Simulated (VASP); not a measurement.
# BeCo (Pm-3m) in VASP: further runs, part 2 of 2

VASP 6.6.1. Earlier steps stand in the parts before.

### 3 Single point, PBEsol, collinear spin, ferromagnetic start

Contents of INCAR:

```
SYSTEM = BeCo
ALGO = Normal
EDIFF = 1E-7
ENCUT = 520
GGA = PS
ISIF = 2
ISMEAR = 0
ISPIN = 2
LASPH = .TRUE.
LCHARG = .TRUE.
LELF = .TRUE.
LMAXMIX = 4
LORBIT = 11
LREAL = .FALSE.
LVHAR = .TRUE.
LWAVE = .FALSE.
MAGMOM = 0 0.49
NBANDS = 16
NELM = 150
PREC = Accurate
SIGMA = 0.1
```

Contents of KPOINTS:

```
k-points
0
G
  8 8 8
  0 0 0
```

Contents of POSCAR:

```
BeCo
1.0
    2.5657315793      0.0000000000      0.0000000000
    0.0000000000      2.5657315793      0.0000000000
    0.0000000000      0.0000000000      2.5657315793
Be Co
1 1
Direct
    0.0000000000      0.0000000000      0.0000000000
    0.5000000000      0.5000000000      0.5000000000
```

Potentials or basis: VASP PAW PBE potentials, release 64 (Be, Co).

Run with:

```bash
$ cat potpaw_PBE.64/Be/POTCAR potpaw_PBE.64/Co/POTCAR > POTCAR
$ mpirun -np 1 vasp_std > vasp.out
```

OUTCAR:

```text
SYSTEM = BeCo
   EDIFF = 1E-7
   ENCUT = 520
   GGA = PS
   ISIF = 2
   ISMEAR = 0
   ISPIN = 2
   LASPH = .TRUE.
   LORBIT = 11
   LREAL = .FALSE.
   NELM = 150
   PREC = Accurate

 ion  position               nearest neighbor table
   1  0.000  0.000  0.000-   2 2.22   2 2.22   2 2.22   2 2.22   2 2.22   2 2.22   2 2.22   2 2.22

   2  0.500  0.500  0.500-   1 2.22   1 2.22   1 2.22   1 2.22   1 2.22   1 2.22   1 2.22   1 2.22

  LATTYP: Found a simple cubic cell.
 ALAT       =     2.5657315793

  Lattice vectors:

 A1 = (   2.5657315793,   0.0000000000,   0.0000000000)
[... 1128 lines left out ...]

 VOLUME and BASIS-vectors are now :
 -----------------------------------------------------------------------------
  energy-cutoff  :      520.00
  volume of cell :       16.89
      direct lattice vectors                 reciprocal lattice vectors
     2.565731579  0.000000000  0.000000000     0.389752384  0.000000000  0.000000000
     0.000000000  2.565731579  0.000000000     0.000000000  0.389752384  0.000000000
     0.000000000  0.000000000  2.565731579     0.000000000  0.000000000  0.389752384

 POSITION                                       TOTAL-FORCE (eV/Angst)
 -----------------------------------------------------------------------------------
      0.00000      0.00000      0.00000         0.000000      0.000000      0.000000
      1.28287      1.28287      1.28287         0.000000      0.000000      0.000000
 -----------------------------------------------------------------------------------
    total drift:                               -0.000000      0.000000     -0.000000

  FREE ENERGIE OF THE ION-ELECTRON SYSTEM (eV)
  ---------------------------------------------------
  free  energy   TOTEN  =       -12.3832247663 eV

  energy  without entropy=      -12.3740980817  energy(sigma->0) =      -12.37866142

 total charge

# of ion       s       p       d       tot
------------------------------------------
    1        0.468   0.760   0.000   1.229
    2        0.495   0.599   7.455   8.550
--------------------------------------------------
tot          0.964   1.359   7.455   9.778

 magnetization (x)

# of ion       s       p       d       tot
------------------------------------------
    1       -0.005  -0.021   0.000  -0.026
    2       -0.001  -0.001   0.426   0.424
--------------------------------------------------
tot         -0.006  -0.022   0.426   0.398
```

Run time: 9.8 s. Hardware: 1 thread of Intel Xeon 6975P-C (Granite Rapids), shared host; peak memory 0.13 GiB.

What came out:

```
Free energy                                           : -12.3832 eV
Pressure                                              : 0.4 GPa
Net moment                                            : 0.40 μB per cell
Site moments                                          : Be -0.03; Co +0.42 μB
Valence electrons inside the program's atomic spheres : Be 1.23; Co 8.55
```

Caveat: the PAW data sets were made with another functional, which shifts forces and pressure a little.

### 4 Relaxation of cell and atoms, PBEsol, collinear spin, ferromagnetic start

This run uses another cell than the first one, of 8.85 Å³/atom, 1.048 times its volume.

Contents of INCAR:

```
SYSTEM = BeCo
PREC = Accurate
ENCUT = 600
EDIFF = 1E-7
ISMEAR = 0
SIGMA = 0.1
LREAL = .False.
LASPH = .True.
NELM = 150
ALGO = Normal
ISIF = 3
LWAVE = .False.
LCHARG = .False.
ISPIN = 2
MAGMOM = 0 0.49
LORBIT = 11
LMAXMIX = 4
GGA = PS
IBRION = 2
NSW = 100
EDIFFG = -0.05
```

Contents of KPOINTS:

```
Automatic mesh
0
Gamma
  8 8 8
  0 0 0
```

Contents of POSCAR:

```
BeCo
1.0
    2.6060000000      0.0000000000      0.0000000000
    0.0000000000      2.6060000000      0.0000000000
    0.0000000000      0.0000000000      2.6060000000
Be Co
1 1
Direct
    0.0000000000      0.0000000000      0.0000000000
    0.5000000000      0.5000000000      0.5000000000
```

Run with:

```bash
$ cat potpaw_PBE.64/Be/POTCAR potpaw_PBE.64/Co/POTCAR > POTCAR
$ mpirun -np 1 vasp_std > vasp.out
```

Run time: 16 s. Hardware: 1 thread of Intel Xeon 6975P-C (Granite Rapids), shared host; peak memory 0.16 GiB.

It converged, with:

- Free energy: -12.3834 eV
- Relaxed volume: 8.46 Å³/atom
- Relaxed cell: a = 2.567 Å, b = 2.567 Å, c = 2.567 Å, α = 90.00°, β = 90.00°, γ = 90.00°
- Space group after relaxing (to 0.05 Å): Pm-3m (No. 221)
- Energy gained by relaxing: 11.2 meV/atom
- Ionic steps: 3
- Pressure after relaxing: 0.0 GPa
- Net moment: 0.40 μB per cell
- Site moments: Be -0.03; Co +0.42 μB
- Valence electrons inside the program's atomic spheres: Be 1.23; Co 8.55

The path:
```tsv
step	energy change (eV)	largest force (eV/Å)	pressure (GPa)	volume (Å³)
1	0.0000	0.0000	-8.78	17.70
2	-0.0149	0.0000	5.81	16.48
3	-0.0224	0.0000	0.01	16.91
```

Final structure:
```
Be Co
1.0
     2.56686    0.00000    0.00000
     0.00000    2.56686    0.00000
     0.00000    0.00000    2.56686
Be Co
1 1
Cartesian
  0.0000 0.0000 0.0000
  1.2834 1.2834 1.2834
```

Levels at points of the mesh, in eV from the Fermi level:
Spin up:
```tsv
k point	band 2	band 3	band 4	band 5	band 6	band 7	band 8	band 9
(0.00, 0.00, 0.00)	-3.00	-3.00	-0.25	-0.25	-0.25	7.86	7.86	7.86
(0.50, 0.00, 0.00)	-4.21	-2.49	-1.50	-1.50	-0.15	1.27	12.81	12.81
(0.50, 0.50, 0.00)	-2.57	-1.38	-1.38	-1.03	-1.03	0.44	6.59	7.39
(0.50, 0.50, 0.50)	-4.18	-4.18	0.48	0.48	6.81	6.81	6.81	7.44
```
Spin down:
| k point | band 3 | band 4 | band 5 | band 6 | band 7 | band 8 |
| --- | --- | --- | --- | --- | --- | --- |
| (0.00, 0.00, 0.00) | -2.67 | 0.20 | 0.20 | 0.20 | 7.84 | 7.84 |
| (0.50, 0.00, 0.00) | -2.13 | -1.12 | -1.12 | 0.31 | 1.65 | 12.82 |
| (0.50, 0.50, 0.00) | -1.40 | -1.40 | -0.60 | -0.60 | 0.88 | 6.78 |
| (0.50, 0.50, 0.50) | -3.95 | 0.93 | 0.93 | 6.87 | 6.87 | 6.87 |

Caveat: the PAW data sets were made with another functional, which shifts forces and pressure a little.

### 5 Summary

```csv
task,cell,k mesh,cutoff (eV),gap on the mesh (eV),pressure (GPa),moment (μB)
relaxation of cell and atoms,"relaxed from a = 2.566 Å, 2 atoms",16 × 16 × 16,600,none,0.1,0.38
single point,"a = 2.566 Å, 2 atoms",8 × 8 × 8,520,none,0.4,0.40
relaxation of cell and atoms,"relaxed from a = 2.606 Å, 2 atoms",8 × 8 × 8,600,none,0.0,0.40
```

Alike in all rows: level PBEsol; potentials or basis VASP PAW PBE potentials, release 64 (Be, Co); spin collinear, ferromagnetic start; smearing gaussian 0.1 eV.

Caveats: the PAW data sets were made with another functional, which shifts forces and pressure a little; the relaxation stopped at its first step, so nothing moved (some runs).

Absolute energies hang on the potentials; compare differences alone.
